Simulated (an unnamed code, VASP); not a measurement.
# Cross-check of B27P27H (start site: H_i (antibonding, by P)) between VASP and the unnamed code

Wanted: the spread between two codes on one cell, functional and k mesh. The cell is taken from a series of runs on this material, whose earlier steps may have relaxed, scaled, displaced or heated it; both programs get it as it stands.

Method: plane waves, with VASP 6.6.1 beside it; r2SCAN, in the unnamed code.

### 1. The starting structure

The cell holds 55 atoms: 27 B, 27 P and 1 H. Cell: a = 9.623 Å, b = 9.623 Å, c = 9.623 Å, α = 60.0°, β = 60.0°, γ = 60.0°. It derives from BP (BP (F-43m)). Nearest the centre at fractional (0.189, 0.523, 0.523): H55 at 0.99 Å, P32 at 1.56 Å, B15 at 2.06 Å, B17 at 2.08 Å, B9 at 2.20 Å, P29 at 2.20 Å, P31 at 2.21 Å, P50 at 2.28 Å.

As a file:

```
B P H
1.0
     0.00000    6.80480    6.80480
     6.80480    0.00000    6.80480
     6.80480    6.80480    0.00000
B P H
27 27 1
Direct
  0.00225 0.99914 0.99792
  0.00395 0.99764 0.33018
  0.00210 0.99909 0.66530
  0.00403 0.33114 0.99656
  0.00341 0.33208 0.33084
  0.00141 0.33323 0.66545
  0.00236 0.66654 0.99765
  0.00156 0.66666 0.33194
  0.96756 0.67750 0.67600
  0.33623 0.99870 0.99765
  0.33650 0.99923 0.33081
  0.33413 0.00043 0.66517
  0.33649 0.33208 0.99796
  0.33652 0.33219 0.33093
  0.34257 0.32626 0.66454
  0.33432 0.66645 0.99903
  0.34364 0.66545 0.32453
  0.33433 0.66851 0.66710
  0.66922 0.99905 0.99771
  0.66897 0.99914 0.33101
  0.66794 0.99856 0.66496
  0.66899 0.33232 0.99782
  0.67193 0.33088 0.32954
  0.67013 0.33134 0.66478
  0.66863 0.66625 0.99659
  0.67036 0.66612 0.32982
  0.66088 0.66790 0.66648
  0.25304 0.24897 0.24771
  0.25212 0.25058 0.58019
  0.25387 0.24863 0.91456
  0.25244 0.58141 0.24916
  0.28985 0.57002 0.56887
  0.25170 0.58156 0.91649
  0.25395 0.91552 0.24763
  0.25152 0.91788 0.58026
  0.25167 0.91618 0.91492
  0.58631 0.24873 0.24742
  0.59099 0.24596 0.57962
  0.58615 0.24870 0.91456
  0.59174 0.58090 0.24402
  0.58596 0.58132 0.57980
  0.58371 0.58198 0.91574
  0.58617 0.91587 0.24736
  0.58351 0.91723 0.58067
  0.58583 0.91587 0.91451
  0.92163 0.24786 0.24676
  0.91988 0.24907 0.58073
  0.91871 0.24881 0.91475
  0.92009 0.58198 0.24768
  0.90778 0.58308 0.58184
  0.91737 0.58056 0.91872
  0.91871 0.91598 0.24761
  0.91649 0.92047 0.57963
  0.91877 0.91601 0.91473
  0.11467 0.60077 0.58896
```

### 2. The unnamed code: single point, r2SCAN

The unnamed code runs on its default PAW (the set named soft_2) files.

With cell and atoms fixed, the geometry can't cause a difference; cores, projectors, grids and the points listed under the comparison can.

Input file input.yaml:

```yaml
crystal:
  checkpoint: "../qp1.relax.run"
  host: checkpoint
basis:
  ecutwfc: 500
  xc_grid: 2
hamiltonian:
  xc: r2scan
kpoints:
  mp_grid: { grid: [2, 2, 2], shift: [0.5, 0.5, 0.5] }
scf:
  occupations: { method: fixed }
  max_iter: 60
output:
  forces: true
  eigenvalues: true
  charged_corrections: { defect_position: [0.189277, 0.522611, 0.522611] }
checkpoint:
  read: "../qp1.relax.run"
  write: "../qp1.point_neutral.run"
  compress: false
  write_wavefunctions: false
  write_every: 100000
magnetization:
  spin_polarized: true
  initial_magnetization: 1
  spin_locking: { lock_magnetization: hard }
```

On the command line:

```console
$ dft run input.yaml --threads 4 --pin off --max-ram 7536MiB --backend cpu --events-out ev --progress --plain --runs-dir out
```

Numbers of over 12 decimals in the logs are rounded to 6 here.

What it wrote:

```text
Warning: This run holds its total moment fixed (magnetization.spin_locking.lock_magnetization: hard) and mixes its density by anderson or broyden (scf.mixing.algorithm, typed or taken by auto). Slabs with a fixed moment have converged under broyden above another state at the same moment, at the default mixing steps and at smaller ones, and under scf.lower_state_search: standard, light or off a state that such a mixer [...]
checkpoint.read: the saved state was converged at a total charge of 1 e, and this run's is 0 e: a saved density that it takes is scaled to its electron count
crystal.checkpoint: the structure is that of <dir>, a `relax` run, at its step 13: its result, under r2scan at a charge of 1 e; 55 atoms read, 0 with a starting moment; this deck's charge is 0 e; crystal.structure_sha256 for this input is
Engine: dft, aarch64-unknown-linux-gnu
Pseudopotentials: kind: paw
Pseudopotential: B, paw, valence charge 3, recommended cutoff 500 eV (meta_gga), B.paw
Pseudopotential: P, paw, valence charge 5, recommended cutoff 500 eV (meta_gga), P.paw
Pseudopotential: H, paw, valence charge 1, recommended cutoff 500 eV (meta_gga), H.paw
Functional definition: r2SCAN
  parameter k0 = 0.174
  parameter k1 = 0.065
  parameter a1 = 4.9479
  exchange = r2scan_x(k0 = k0, k1 = k1, a1 = a1)
  correlation = r2scan_c
Crystal: 55 atoms, lattice volume = 630.197 Å³
Basis set: ecut = 500 eV, 16049 PW (Γ), exchange–correlation on 144×144×144 points (8 copies of the dense FFT grid, shifted against one another)
Bands: 164, of which v1, the nominal top of the filled ones, is band 109 counted from 1 (108 counted from 0)
Symmetry: 1 space group operations
Space group: P1 (ITA 1), of the structure as read, at distance tolerance 8.6e-5 Å
Magnetic group: BNS 1.1 (UNI 1), of the structure as read, at distance tolerance 8.6e-5 Å
k-points: 4 of 8 (time reversal used)
Non-local potential: B, projectors of the file, l = 0: 2, l = 1: 2, l = 2: 1
Non-local potential: P, projectors of the file, l = 0: 2, l = 1: 2, l = 2: 2
Non-local potential: H, projectors of the file, l = 0: 2, l = 1: 1
PAW form: soft (Blöchl's): semilocal exchange-correlation on the pseudo side does not see the compensation charge
PAW frozen core: B, regenerated for the run's functional (the file was generated under x = pbe(κ = 0.804, μ = 0.219515), c = pbe(β = 0.066725))
PAW frozen core: P, regenerated for the run's functional (the file was generated under x = pbe(κ = 0.804, μ = 0.219515), c = pbe(β = 0.066725))
PAW one-centre angular grid: B, 302 points (default); XC on 160 Gauss nodes
PAW one-centre angular grid: P, 302 points (default); XC on 160 Gauss nodes
PAW one-centre angular grid: H, 302 points (default); XC on 160 Gauss nodes
Initial density: read from a saved state, or passed on in memory by an earlier SCF of this step, an earlier step, the calling program or the single point that the run made first
Starting moments: Σ|m| = 1 μB on 55 of 55 sites; this step starts from the density that it was given
Initial wavefunctions: those read from a saved state, or passed on in memory by an earlier step or the calling program
Functional: x = r2scan, c = r2scan; τ floored in thin density (d = 2e-4 eV/Å³)
iter 1 solved again at ethr=2.15e-4 eV; its pass at ethr=3.10e-3 eV (dr2=4.66e-1 eV) is discarded
SCF iter   1: F=—  HF=-24763.426287 eV  |F-HF|=—  |Δ(HF+E_count)|=         —  Δρ=4.46e-3 (↑4.46e-3 ↓1.13e-3)  dr2=4.66e-1  dr2_τ=2.38e-3  dr2_m=3.13e-2  M=1.000 μB ∫|m|=1.000 μB  β_m=0.30  ethr=2.15e-4  ⟨swp⟩=1.0  Hψ=3672  notcnv=0  defer=8
preconditioner: auto → Resta (q_TF=auto, 2.284 Å⁻¹)  ε∞=4.6  [insulator: Δε(μ)=0.301 eV  Ē_g=11.444 eV  n_scr=136 (ndim 8)  ℏωp=21.8 eV  f_vac=0.000  ε∞_Penn≈4.6]
spin=Collinear: Resta preconditioning applied to the charge; magnetization (m = ρ↑ − ρ↓) channel mixes plain (no charge-response kernel on spin).
SCF iter   2: F=—  HF=-24763.399860 eV  |F-HF|=—  |Δ(HF+E_count)|=   2.64e-2  Δρ=3.08e-3 (↑3.08e-3 ↓8.77e-4)  dr2=1.68e-1  dr2_τ=1.72e-4  dr2_m=1.64e-2  M=1.000 μB ∫|m|=1.001 μB  β_m=0.70  ethr=2.15e-4  ⟨swp⟩=2.5  Hψ=1206  notcnv=0  defer=52  κ⁻¹=1.0e0(r=1)
SCF iter   3: F=—  HF=-24763.424315 eV  |F-HF|=—  |Δ(HF+E_count)|=   2.45e-2  Δρ=1.10e-3 (↑1.10e-3 ↓5.49e-4)  dr2=1.50e-2  dr2_τ=4.76e-5  dr2_m=1.64e-3  M=1.000 μB ∫|m|=1.040 μB  β_m=1.20  ethr=7.73e-5  ⟨swp⟩=3.6  Hψ=1842  notcnv=0  defer=102  κ⁻¹=1.8e-2(r=2)
[...]
atom   8  P      0.10297763    -0.05390790     0.11565965
  atom   9  B      0.00992878     0.00354813     0.00482139
  atom  10  P     -1.00427125     0.94184918     0.93732576
  atom  11  B     -0.03329105    -0.04952900     0.05558714
  atom  12  P      0.00704310    -0.15237727     0.11085221
  atom  13  B     -0.02703512     0.07072366    -0.05877776
  atom  14  P     -0.13318740    -0.03479577    -0.12541037
  atom  15  B     -0.03654303     0.05474295    -0.04594804
  atom  16  P      0.00978445     0.11120481    -0.15319764
  atom  17  B     -0.05556643    -0.43926385    -0.39272559
  atom  18  P     -0.02230586     0.02472836     0.02419706
  atom  19  B      0.09991661     0.04515554     0.04659119
  atom  20  P     -0.00273547     0.02432401     0.02434217
  atom  21  B      0.01217389    -0.00443474     0.00276211
  atom  22  P      0.17657458    -0.16910058    -0.21241341
  atom  23  B     -0.02824492    -0.08593241     0.05926384
  atom  24  P     -0.05406437    -0.01945575     0.02176122
  atom  25  B      0.01302107     0.00261666    -0.00569215
  atom  26  P      0.17783964    -0.20720580    -0.17601015
  atom  27  B      0.01813060    -0.00056608    -0.00162924
  atom  28  P      0.32718769    -0.19425065    -0.20341531
  atom  29  B      0.04332442     0.00270931     0.14237277
  atom  30  P      0.00519167    -0.04506292     0.08417599
  atom  31  B     -0.02768802     0.05819271    -0.08824238
[...]
atom  48  P     -0.14193655    -0.25545785     0.11216356
  atom  49  B     -0.03774416     0.18463169     0.06156827
  atom  50  P     -0.00928158     0.06038813    -0.01056837
  atom  51  B     -0.00568613     0.02843989    -0.01445192
  atom  52  P     -0.13465759     0.09461190    -0.26267083
  atom  53  B     -0.31633257     0.03155762     0.03356045
  atom  54  P     -0.06287059    -0.01288536    -0.01238976
  atom  55  H      0.71608780    -0.27218162    -0.31341746
  max |Σ_I F_I| component: 3.91e-3 eV/Å
--- Band table (eV; the first three rows and the last of 8) ---
  k-point 0 ↑: bands = [... 105 lower, 8.2143, 8.9707, 8.9733, 10.2447, 11.0125, 11.1069, 11.1886, 11.3928, ... 51 higher]
  k-point 1 ↑: bands = [... 105 lower, 7.9785, 8.4589, 8.6543, 10.5710, 11.2284, 11.7862, 11.9282, 11.9690, ... 51 higher]
  k-point 2 ↑: bands = [... 105 lower, 7.9778, 8.4597, 8.6544, 10.5880, 11.2282, 11.7778, 11.9274, 11.9639, ... 51 higher]
  k-point 3 ↓: bands = [... 105 lower, 8.0064, 8.4786, 8.6619, 10.8941, 11.5500, 11.8966, 11.9501, 11.9879, ... 51 higher]
```

Elapsed: 1.9 min, on 4 threads of Arm Neoverse V1, shared host; peak memory 3.1 GiB.

### 3. VASP: single point, r2SCAN

The same cell, functional and mesh now go to VASP, with its own data sets.

Lines of VASP's logs that name or quote its potential files are left out.

Input file INCAR:

```
SYSTEM = B27P27H
PREC = Accurate
ENCUT = 460
EDIFF = 1E-06
NELM = 200
ISMEAR = 0
SIGMA = 0.01
LREAL = Auto
ALGO = Normal
METAGGA = R2SCAN
LASPH = .TRUE.
NBANDS = 152
ISPIN = 2
MAGMOM = 0 0 0 0 0 0 0 0 0.04 0 0 0 0 0 -0 0 -0 0 0 0 0.01 0 0 0 0.01 0 0.01 0 0 0 0 0.04 0 0 0 0 0 0.01 0 0.01 0.01 0 0 0 0 0 0 0 0 0.01 0 0 0 0 0.01
LORBIT = 11
LWAVE = .FALSE.
LCHARG = .FALSE.
ISIF = 2
ISYM = 0
NUPDOWN = 1
GGA_COMPAT = .FALSE.
LMIXTAU = .TRUE.
KPAR = 4
```

Input file POSCAR:

```
B27P27H
1.0
    0.0000000000      6.8048027042      6.8048027042
    6.8048027042      0.0000000000      6.8048027042
    6.8048027042      6.8048027042      0.0000000000
B P H
27 27 1
Direct
    0.0022454078      0.9991428079      0.9979239471
    0.0039485515      0.9976372058      0.3301777198
    0.0021041763      0.9990866735      0.6652958751
    0.0040300057      0.3311361883      0.9965590684
    0.0034082382      0.3320791562      0.3308375088
    0.0014053495      0.3332269805      0.6654508963
    0.0023635288      0.6665430846      0.9976494127
    0.0015561475      0.6666641600      0.3319378789
    0.9675568593      0.6774970223      0.6759977644
    0.3362322603      0.9986979414      0.9976520609
    0.3365010870      0.9992264824      0.3308099370
    0.3341257867      0.0004254338      0.6651736389
    0.3364938697      0.3320758179      0.9979621919
    0.3365206042      0.3321877974      0.3309284363
    0.3425684739      0.3262587592      0.6645445481
    0.3343245573      0.6664538491      0.9990298394
    0.3436367353      0.6654526710      0.3245309578
    0.3343255988      0.6685089963      0.6670959523
    0.6692175235      0.9990450507      0.9977132895
    0.6689659218      0.9991448671      0.3310135970
    0.6679430481      0.9985610602      0.6649560371
    0.6689860283      0.3323165538      0.9978220094
    0.6719305210      0.3308801804      0.3295358755
    0.6701323411      0.3313367796      0.6647816868
    0.6686255176      0.6662487522      0.9965941398
    0.6703589503      0.6661194748      0.3298178150
    0.6608796474      0.6678992183      0.6664778670
    0.2530419798      0.2489714785      0.2477098431
    0.2521225046      0.2505774118      0.5801936272
    0.2538696245      0.2486337853      0.9145627968
    0.2524410874      0.5814089127      0.2491643882
    0.2898520308      0.5700247210      0.5688677683
    0.2517012190      0.5815574611      0.9164914323
    0.2539493084      0.9155200641      0.2476337869
    0.2515165652      0.9178778884      0.5802603338
    0.2516657487      0.9161846026      0.9149241419
    0.5863128786      0.2487340187      0.2474234178
    0.5909882698      0.2459637091      0.5796184040
    0.5861489612      0.2487040566      0.9145577034
    0.5917368504      0.5808986471      0.2440192101
    0.5859629382      0.5813182579      0.5797973442
    0.5837134939      0.5819791473      0.9157394184
    0.5861748700      0.9158719128      0.2473644514
    0.5835112179      0.9172289814      0.5806719437
    0.5858270438      0.9158722726      0.9145076440
    0.9216300645      0.2478628052      0.2467569009
    0.9198787311      0.2490700566      0.5807349099
    0.9187068256      0.2488105068      0.9147503878
    0.9200862734      0.5819812262      0.2476754870
    0.9077769763      0.5830796352      0.5818414403
    0.9173716622      0.5805573586      0.9187188231
    0.9187085002      0.9159768931      0.2476059146
    0.9164870827      0.9204681835      0.5796349150
    0.9187677815      0.9160100347      0.9147317238
    0.1146666300      0.6007705937      0.5889558741
```

Input file KPOINTS:

```
Points of the shifted mesh
8
Reciprocal
 0.2500000000  0.2500000000  0.2500000000 1
 0.2500000000  0.2500000000  0.7500000000 1
 0.2500000000  0.7500000000  0.2500000000 1
 0.2500000000  0.7500000000  0.7500000000 1
 0.7500000000  0.2500000000  0.2500000000 1
 0.7500000000  0.2500000000  0.7500000000 1
 0.7500000000  0.7500000000  0.2500000000 1
 0.7500000000  0.7500000000  0.7500000000 1
```

PAW data sets: B, P and H (PBE family, release 64).

On the command line:

```console
$ mpirun -np 8 vasp_std
```

What it wrote:

```text
[banner, memory and clock lines left out]
running    8 mpi-ranks, on    1 nodes
[...]
|                                                                             |
|           W    W    AA    RRRRR   N    N  II  N    N   GGGG   !!!           |
|           W    W   A  A   R    R  NN   N  II  NN   N  G    G  !!!           |
|           W    W  A    A  R    R  N N  N  II  N N  N  G       !!!           |
|           W WW W  AAAAAA  RRRRR   N  N N  II  N  N N  G  GGG   !            |
|           WW  WW  A    A  R   R   N   NN  II  N   NN  G    G                |
|           W    W  A    A  R    R  N    N  II  N    N   GGGG   !!!           |
|                                                                             |
|     For optimal performance we recommend to set                             |
|       NCORE = 2 up to number-of-cores-per-socket                            |
|     NCORE specifies how many cores store one orbital (NPAR=cpu/NCORE).      |
|     This setting can greatly improve the performance of VASP for DFT.       |
[...]
|                                                                             |
|     You enforced a specific xc type in the INCAR file but a different       |
|     [... a line on the potential file left out ...]
|     I HOPE YOU KNOW WHAT YOU ARE DOING!                                     |
|                                                                             |

 LDA part: xc-table for (None), standard interpolation
 POSCAR, INCAR and KPOINTS ok, starting setup
[...]
entering main loop
       N       E                     dE             d eps       ncg     rms          rms(c)
DAV:   1     0.505955160135E+03    0.50596E+03   -0.91459E+04  4864   0.119E+03
DAV:   2    -0.456726926368E+03   -0.96268E+03   -0.90864E+03  5904   0.217E+02
DAV:   3    -0.517349876798E+03   -0.60623E+02   -0.59711E+02  6032   0.511E+01
DAV:   4    -0.518641286703E+03   -0.12914E+01   -0.12811E+01  6128   0.782E+00
[...]
DAV:  16    -0.467779972250E+03   -0.18204E-03   -0.13103E-04  5504   0.291E-02    0.108E-02
DAV:  17    -0.467779987665E+03   -0.15415E-04   -0.10593E-05  5960   0.908E-03    0.780E-03
DAV:  18    -0.467779987527E+03    0.13709E-06   -0.67958E-07  3192   0.229E-03
   1 F= -.46777999E+03 E0= -.46777999E+03  d E =-.197947E-14  mag=     1.0000
```

OUTCAR, selected parts (step 3):

```text
  FREE ENERGIE OF THE ION-ELECTRON SYSTEM (eV)
  ---------------------------------------------------
  free  energy   TOTEN  =      -467.7799875275 eV

  energy  without entropy=     -467.7799875275  energy(sigma->0) =     -467.77998753

 magnetization (x)
# of ion       s       p       d       tot
------------------------------------------
    1        0.002   0.000   0.000   0.002
    2        0.002   0.001   0.000   0.003
    3        0.002   0.001   0.000   0.003
    4        0.002   0.001   0.000   0.003
    5        0.002   0.000   0.000   0.002
    6        0.002   0.001   0.000   0.002
    7        0.002   0.001   0.000   0.003
    8        0.002   0.001   0.000   0.002
    9        0.026   0.088   0.000   0.114
   10        0.002   0.001   0.000   0.003
   11        0.003   0.000   0.000   0.003
   12        0.001   0.000   0.000   0.002
   13        0.003   0.000   0.000   0.003
[...]
--------------------------------------------------
tot          0.124   0.264   0.000   0.388

[... 1 further part left out ...]
```

The run ends at a pressure of 0.96 GPa, with forces up to 1.7 eV/Å.

### 4. Side by side

Known differences besides the potentials themselves: VASP starts from the moments at which the unnamed code ended; VASP keeps PBE cores, the unnamed code makes them for the functional; fixed occupations in the unnamed code, narrow Gaussian smearing in VASP; the cutoff is 500 eV in the unnamed code and 460 eV in VASP (PREC = Accurate, projectors in real space); site moments are counted in spheres of each program's own size. Total energies have different zeros and are not compared.

Both answers:

| quantity | unnamed code | VASP | difference |
| --- | --- | --- | --- |
| total moment, fixed by the input (μB) | 1.00 | 1.00 | 0.00 |
| moment on P32 (μB) | 0.04 | 0.14 | -0.10 |
| moment on B9 (μB) | 0.04 | 0.11 | -0.08 |

Forces on 7 of the 55 atoms, those with the largest forces and the largest differences (eV/Å; atoms numbered as in POSCAR):

| atom | unnamed code x, y, z | VASP x, y, z |
| --- | --- | --- |
| B9 | -0.056, -0.439, -0.393 | -0.027, -0.468, -0.422 |
| P32 | -1.004, 0.942, 0.937 | -1.026, 0.946, 0.941 |
| P38 | 0.177, -0.169, -0.212 | 0.182, -0.170, -0.226 |
| P40 | 0.178, -0.207, -0.176 | 0.180, -0.220, -0.176 |
| P41 | 0.327, -0.194, -0.203 | 0.343, -0.202, -0.208 |
| P50 | 0.393, 0.004, 0.003 | 0.411, 0.013, 0.008 |
| H55 | 0.716, -0.272, -0.313 | 0.705, -0.244, -0.286 |

The forces differ by 7.0 meV/Å r.m.s., which is 3.9 % of the r.m.s. force of 0.180 eV/Å (both taken over all components).

### 5. Outcome

```
r.m.s. force difference (single point, r2SCAN) : 7.0 meV/Å
```

What this shows: The r.m.s. force difference is 7.0 meV/Å (single point, r2SCAN), within the 12 meV/Å picked in this series as the mark of a large difference. Such differences can come from data sets, numerical settings and the points named under the comparisons, not from the functional's error against experiment.

[Lines on the potential files, build, host, timing and source positions are cut from VASP's logs without a mark.]

[Logs are printed without paths, hosts, clocks, repeated set-up lines and the standing remarks that a program may print on its own settings, such as how far it seeks lower states.]

[Hosts, paths, dates, database ids (printed as entryN), source tags and the programs' standing remarks are cut or masked in the printed files.]

[VASP runs that did not converge can be left out without a line of their own.]
